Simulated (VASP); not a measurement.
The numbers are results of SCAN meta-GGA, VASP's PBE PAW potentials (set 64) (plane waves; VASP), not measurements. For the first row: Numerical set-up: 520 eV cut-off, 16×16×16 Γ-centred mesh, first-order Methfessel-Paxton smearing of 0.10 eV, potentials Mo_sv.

| system | energy (eV/atom) |
|---|---|
| Mo (bcc) | -34.8898 |
| Mo atom | -28.9965 |

Atoms are spin-polarised in a large box without symmetry, with the spin fixed by Hund's rule, and may not be in the lowest state of each functional; no zero-point energy is added.

The cohesive energy per atom of Mo follows from the two energies in the table.

The references average (1×(-28.9965))/1 = -28.9965 eV, so the cohesive energy is -28.9965 − (-34.8898) = 5.893 eV/atom. Measured: 6.840 eV/atom at 0 K (as given by Subrata Jana et al., The Journal of Chemical Physics (2018), arXiv:1807.00350; finite-temperature (and zero-point) corrections as in the cited sets).

The compound is Mo in the bcc structure.
